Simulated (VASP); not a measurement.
# Si2SbAs (P-6m2) in VASP: relaxation of cell and atoms with PBEsol

Aim: the relaxation of cell and atoms of Si2SbAs with PBEsol.

All numbers are computed with VASP 6.6.1; they aren't measurements. Logs are shortened: lines on timing, memory, paths and dates and some standing lists are left out, and cuts for length are marked.

### 1 The cell of the first run

It takes space group P-6m2 (No. 187, hexagonal). Conventional cell: a = 3.753 Å, b = 3.753 Å, c = 6.498 Å, α = 90.00°, β = 90.00°, γ = 120.00°. Si (site symmetry 3m) has 3 As at 2.64 Å and 3 Sb at 2.78 Å and 2 Si at 3.02 to 3.48 Å within 3.5 Å. Sb (site symmetry -6m2) has 6 Si at 2.78 Å and 6 Sb at 3.75 Å and 6 As at 3.91 Å within 4.0 Å. As (site symmetry -6m2) has 6 Si at 2.64 Å within 3.5 Å.

### 2 Relaxation of cell and atoms, PBEsol

Input file INCAR:

```
SYSTEM = Si2SbAs
  PREC = Accurate
  ENCUT = 600
  EDIFF = 1E-6
  ISMEAR = 0
  SIGMA = 0.1
  LREAL = .False.
  LASPH = .True.
  NELM = 60
  ALGO = Normal
  ISIF = 3
  LWAVE = .False.
  LCHARG = .False.
  GGA = PS
  IBRION = 2
  NSW = 80
  EDIFFG = -0.01
```

Input file KPOINTS:

```
Automatic mesh
0
Gamma
  12 12 8
  0 0 0
```

Input file POSCAR:

```
Si2SbAs
1.0
    3.7526538518      0.0000000000      0.0000000000
   -1.8763269259      3.2498935673      0.0000000000
    0.0000000000      0.0000000000      6.4983343146
Si Sb As
2 1 1
Direct
    0.6666666667      0.3333333333      0.7322766270
    0.6666666667      0.3333333333      0.2677233730
    0.0000000000      0.0000000000      0.0000000000
    0.3333333333      0.6666666667      0.5000000000
```

Potentials or basis: VASP PAW PBE potentials, release 64 (Si, Sb, As).

Run with:

```
cat potpaw_PBE.64/Si/POTCAR potpaw_PBE.64/Sb/POTCAR potpaw_PBE.64/As/POTCAR > POTCAR
mpirun -np 1 vasp_std > vasp.out
```

OUTCAR:

```text
SYSTEM = Si2SbAs
   PREC = Accurate
   ENCUT = 600
   EDIFF = 1E-6
   ISMEAR = 0
   LREAL = .False.
   LASPH = .True.
   NELM = 60
   ISIF = 3
   GGA = PS
   IBRION = 2
   NSW = 80
   EDIFFG = -0.01

 ion  position               nearest neighbor table
   1  0.667  0.333  0.732-   4 2.64   4 2.64   4 2.64   3 2.78   3 2.78   3 2.78   2 3.02
   2  0.667  0.333  0.268-   4 2.64   4 2.64   4 2.64   3 2.78   3 2.78   3 2.78   1 3.02
   3  0.000  0.000  0.000-   1 2.78   2 2.78   1 2.78   2 2.78   1 2.78   2 2.78
   4  0.333  0.667  0.500-   1 2.64   2 2.64   1 2.64   2 2.64   1 2.64   2 2.64

  LATTYP: Found a hexagonal cell.
 ALAT       =     3.7526538518
 C/A-ratio  =     1.7316636629

  Lattice vectors:

 A1 = (   3.7526538518,   0.0000000000,   0.0000000000)
 A2 = (  -1.8763269259,   3.2498935673,   0.0000000000)
 A3 = (   0.0000000000,   0.0000000000,   6.4983343146)

Analysis of symmetry for initial positions (statically):
=====================================================================
 Subroutine PRICEL returns:
 Original cell was already a primitive cell.

 Routine SETGRP: Setting up the symmetry group for a
 hexagonal supercell.

 Subroutine GETGRP returns: Found 12 space group operations
 (whereof 12 operations were pure point group operations)
 out of a pool of 24 trial point group operations.

The static configuration has the point symmetry D_3h.

Analysis of symmetry for dynamics (positions and initial velocities):
=====================================================================
 Subroutine PRICEL returns:
 Original cell was already a primitive cell.

 Routine SETGRP: Setting up the symmetry group for a
 hexagonal supercell.

 Subroutine GETGRP returns: Found 12 space group operations
 (whereof 12 operations were pure point group operations)
 out of a pool of 24 trial point group operations.

The dynamic configuration has the point symmetry D_3h.

 Subroutine INISYM returns: Found 12 space group operations
 (whereof 12 operations are pure point group operations),
 and found     1 'primitive' translations

----------------------------------------------------------------------------------------

                                     Primitive cell

  volume of cell :      79.2519

  direct lattice vectors                    reciprocal lattice vectors
     3.752653852  0.000000000  0.000000000     0.266478082  0.153851192  0.000000000
    -1.876326926  3.249893567  0.000000000     0.000000000  0.307702384  0.000000000
     0.000000000  0.000000000  6.498334315     0.000000000  0.000000000  0.153885588

  length of vectors
     3.752653852  3.752653852  6.498334315     0.307702384  0.307702384  0.153885588

  position of ions in fractional coordinates (direct lattice)
     0.666666667  0.333333333  0.732276627
     0.666666667  0.333333333  0.267723373
     0.000000000  0.000000000  0.000000000
     0.333333333  0.666666667  0.500000000

  ion indices of the primitive-cell ions
   primitive index   ion index
                 1           1
                 2           2
                 3           3
                 4           4

----------------------------------------------------------------------------------------

 KPOINTS: Automatic mesh

Automatic generation of k-mesh.
 Grid dimensions read from file:
 generate k-points for:   12   12    8

 Generating k-lattice:

  Cartesian coordinates                     Fractional coordinates (reciprocal lattice)
     0.022206507  0.012820933  0.000000000     0.083333333  0.000000000  0.000000000
     0.000000000  0.025641865  0.000000000     0.000000000  0.083333333  0.000000000
     0.000000000  0.000000000  0.019235699     0.000000000  0.000000000  0.125000000

  Length of vectors
     0.025641865  0.025641865  0.019235699

  Shift w.r.t. Gamma in fractional coordinates (k-lattice)
     0.000000000  0.000000000  0.000000000

 Subroutine IBZKPT returns following result:
 ===========================================

 Found     95 irreducible k-points:

 Following reciprocal coordinates:
            Coordinates               Weight
  0.000000  0.000000  0.000000      1.000000
  0.083333 -0.000000  0.000000      6.000000
  0.166667  0.000000  0.000000      6.000000
  0.250000 -0.000000  0.000000      6.000000
  0.333333  0.000000  0.000000      6.000000
  0.416667 -0.000000  0.000000      6.000000
[... 16 lines left out ...]
  0.250000 -0.000000  0.125000     12.000000
  0.333333  0.000000  0.125000     12.000000
 [... further k-points ...]
   k-points           NKPTS =     95   k-points in BZ     NKDIM =     95   number of bands    NBANDS=     13
   number of dos      NEDOS =    301   number of ions     NIONS =      4
   total plane-waves  NPLWV =  48600
   dimension x,y,z NGX =    30 NGY =   30 NGZ =   54
   dimension x,y,z NGXF=    60 NGYF=   60 NGZF=  108
   ions per type =               2   1   1
   NGX,Y,Z   is equivalent  to a cutoff of  13.29, 13.29, 13.81 a.u.
   NGXF,Y,Z  is equivalent  to a cutoff of  26.58, 26.58, 27.63 a.u.
 SYSTEM =  Si2SbAs
   PREC   = accura    normal or accurate (medium, high low for compatibility)
   ISTART =      0    job   : 0-new  1-cont  2-samecut
   ICHARG =      2    charge: 1-file 2-atom 10-const
   ISPIN  =      1    spin polarized calculation?
   LNONCOLLINEAR =      F non collinear calculations
   LSORBIT =      F    spin-orbit coupling
   LASPH  =      T    aspherical Exc in radial PAW
   ENCUT  =  600.0 eV  44.10 Ry    6.64 a.u.   7.49  7.49 12.98*2*pi/ulx,y,z
   NELM   =     60;   NELMIN=  2; NELMDL= -5     # of ELM steps
   EDIFF  = 0.1E-05   stopping-criterion for ELM
   LREAL  =      F    real-space projection
   EDIFFG = -.1E-01   stopping-criterion for IOM
   NSW    =     80    number of steps for IOM
   IBRION =      2    ionic relax: 0-MD 1-quasi-New 2-CG
   NFREE  =      1    steps in history (QN), initial steepest desc. (CG)
   ISIF   =      3    stress and relaxation
   ISYM   =      2    0-nonsym 1-usesym 2-fastsym
   POTIM  = 0.5000    time-step for ionic-motion
   TEBEG  =    0.0;   TEEND  =   0.0 temperature during run
   PSTRESS=    0.0 pullay stress
   NELECT =      18.0000    total number of electrons
   NUPDOWN=      -1.0000    fix difference up-down
   EMIN   =  10.00;   EMAX   =-10.00  energy-range for DOS
   EFERMI =   0.00;   METHOD = LEGACY
   ISMEAR =     0;   SIGMA  =   0.10  broadening in eV -4-tet -1-fermi 0-gaus
   EFERMI_NEDOS =   21; number of points for ismear=-14 and -15
   IALGO  =     38    algorithm
   IMIX   =      4    mixing-type and parameters
     AMIX     =   0.40;   BMIX     =  1.00
     AMIX_MAG =   1.60;   BMIX_MAG =  1.00
  volume/ion in A,a.u.               =      19.81       133.70
  Fermi-wavevector in a.u.,A,eV,Ry     =   0.998840  1.887533 13.574269  0.997681
  Thomas-Fermi vector in A             =   2.131090
   LORBIT       =      0    0 simple, 1 ext, 2 COOP (PROOUT), +10 PAW based schemes
   GGA     = PS    functional components
   LHFCALC =     F    Hartree Fock is set to
   AEXX    =    0.0000 exact exchange contribution
   IVDW    =     0    specifies the selected vdW correction
   LEPSILON=     F    determine dielectric tensor
   LRPA    =     F    only Hartree local field effects (RPA)
 conjugate gradient relaxation of ions
 non-spin polarized calculation
 Gauss-broadening in eV      SIGMA  =   0.10
  energy-cutoff  :      600.00
  volume of cell :       79.25
 maximum number of plane-waves:      2714
 NGX is ok and might be reduce to    30
   NGX = 15   NGY = 15   NGZ = 25

--------------------------------------- Ionic step        1  -------------------------------------------

 number of electron      18.0000000 magnetization

 Free energy of the ion-electron system (eV)
  ---------------------------------------------------
  ext. energy  EPLUGINS =         0.00000000
  ---------------------------------------------------
  free energy    TOTEN  =       -20.25140623 eV

  energy without entropy =      -20.24354403  energy(sigma->0) =      -20.24747513

------------------------ aborting loop because EDIFF is reached ----------------------------------------

  FORCE on cell =-STRESS in cart. coord.  units (eV):
  Direction    XX          YY          ZZ          XY          YZ          ZX
  --------------------------------------------------------------------------------------
  -------------------------------------------------------------------------------------
  Total       -0.2367163     -0.2367163      0.6239942      0.0000000      0.0000000      0.0000000
  in kB       -4.7855182     -4.7855182     12.6148308      0.0000000      0.0000000      0.0000000
  external PRESSURE =       1.0145982 kB  Pullay stress =       0.0000000 kB
[... 213 lines left out ...]
  energy  without entropy=      -20.2498763815  energy(sigma->0) =      -20.25420171

--------------------------------------- Ionic step        7  -------------------------------------------

 number of electron      18.0000000 magnetization

 Free energy of the ion-electron system (eV)
  ---------------------------------------------------
  ext. energy  EPLUGINS =         0.00000000
  ---------------------------------------------------
  free energy    TOTEN  =       -20.25855083 eV

  energy without entropy =      -20.24983378  energy(sigma->0) =      -20.25419231

 E-fermi :   7.8311     XC(G=0): -10.4954

 val. band max:        7.8212801223   @ k =   0.1667   0.0000   0.0000
 cond. band min:       7.8545857020   @ k =   0.0833  -0.0000   0.0000
 fundamental gap:      0.0333055797
 Fermi energy:         7.8310675306

 k-point     1 :       0.0000    0.0000    0.0000
  band No.  band energies     occupation
      1      -6.1816      2.00000
      2      -3.4778      2.00000
      3      -1.6845      2.00000
      4       6.0988      2.00000
      5       6.2788      2.00000
      6       6.5501      2.00000
      7       6.5501      2.00000
      8       8.0768      0.00051
      9       8.0768      0.00051
     10       9.7224      0.00000
     11       9.9643      0.00000
     12       9.9643      0.00000
     13      11.3971      0.00000
[... 353 lines left out ...]
 k-point    24 :       0.3333    0.0000    0.1250
  band No.  band energies     occupation
      1      -4.7753      2.00000
      2      -2.5922      2.00000
      3      -0.0909      2.00000
      4       0.8602      2.00000
      5       2.9401      2.00000
      6       4.7120      2.00000
      7       4.7884      2.00000
      8       6.8400      2.00000
      9       7.3407      2.00000
     10       8.3537      0.00000
     11       9.1979      0.00000
     12       9.6685      0.00000
     13      10.2845      0.00000

 [... further k-points ...]

------------------------ aborting loop because EDIFF is reached ----------------------------------------

  FORCE on cell =-STRESS in cart. coord.  units (eV):
  Direction    XX          YY          ZZ          XY          YZ          ZX
  --------------------------------------------------------------------------------------
  -------------------------------------------------------------------------------------
  Total        0.0029974      0.0029974     -0.0056300      0.0000000      0.0000000      0.0000000
  in kB        0.0606684      0.0606684     -0.1139542      0.0000000      0.0000000      0.0000000
  external PRESSURE =       0.0024609 kB  Pullay stress =       0.0000000 kB
[... 19 lines left out ...]
  FREE ENERGIE OF THE ION-ELECTRON SYSTEM (eV)
  ---------------------------------------------------
  free  energy   TOTEN  =       -20.2585508318 eV

  energy  without entropy=      -20.2498337803  energy(sigma->0) =      -20.25419231

 reached required accuracy - stopping structural energy minimisation
```

It took 4.3 min on 1 thread of Intel Xeon Platinum 8488C (Sapphire Rapids), shared host; peak memory 0.33 GiB.

What came out:

```yaml
Free_energy: -20.2586 eV
Relaxed_volume: 19.79 Å³/atom
Relaxed_cell: a = 3.723 Å, b = 3.723 Å, c = 6.593 Å, α = 90.00°, β = 90.00°, γ = 120.00°
Space_group_after_relaxing_to_0.1_Å: P-6m2 (No. 187)
Energy_gained_by_relaxing: 1.8 meV/atom
Ionic_steps: 7
Pressure_after_relaxing: 0.0 GPa
Band_gap_on_the_k_mesh: zero (bands 9 and 10 overlap by 3.33 eV)
```

Step by step:
```tsv
step	energy change (eV)	largest force (eV/Å)	pressure (GPa)	volume (Å³)
1	0.0000	0.1189	0.10	79.25
2	-0.0053	0.0268	-0.13	79.39
3	-0.0065	0.0366	-0.31	79.50
4	-0.0070	0.0320	0.17	79.01
5	-0.0070	0.0332	0.06	79.12
6	-0.0071	0.0148	0.02	79.14
7	-0.0071	0.0018	0.00	79.16
```

Final structure:
```
CELL_PARAMETERS angstrom
3.72331 0.00000 0.00000
-1.86165 3.22448 0.00000
0.00000 0.00000 6.59323
ATOMIC_POSITIONS crystal
Si 0.66667 0.33333 0.73321
Si 0.66667 0.33333 0.26679
Sb 0.00000 0.00000 0.00000
As 0.33333 0.66667 0.50000
```

Levels at points of the mesh, in eV from the Fermi level:
| k point | band 6 | band 7 | band 8 | band 9 | band 10 | band 11 | band 12 | band 13 |
| --- | --- | --- | --- | --- | --- | --- | --- | --- |
| (0.00, 0.00, 0.00) | -1.28 | -1.28 | 0.25 | 0.25 | 1.89 | 2.13 | 2.13 | 3.57 |
| (0.50, 0.00, 0.00) | -5.31 | -3.43 | -0.42 | -0.08 | 0.04 | 0.64 | 1.61 | 2.27 |
| (0.00, 0.00, 0.50) | -1.19 | 0.05 | 0.18 | 0.18 | 1.66 | 2.31 | 2.31 | 2.89 |
| (0.50, 0.00, 0.50) | -3.02 | -2.97 | -2.71 | -2.35 | -2.03 | 1.51 | 1.97 | 3.94 |

Caveat: the PAW data sets were made with another functional, which shifts forces and pressure a little; spin-orbit coupling is left out, which moves the levels of the heavy elements.

The gap in the log of VASP goes by the Fermi energy; the results here count the filled bands.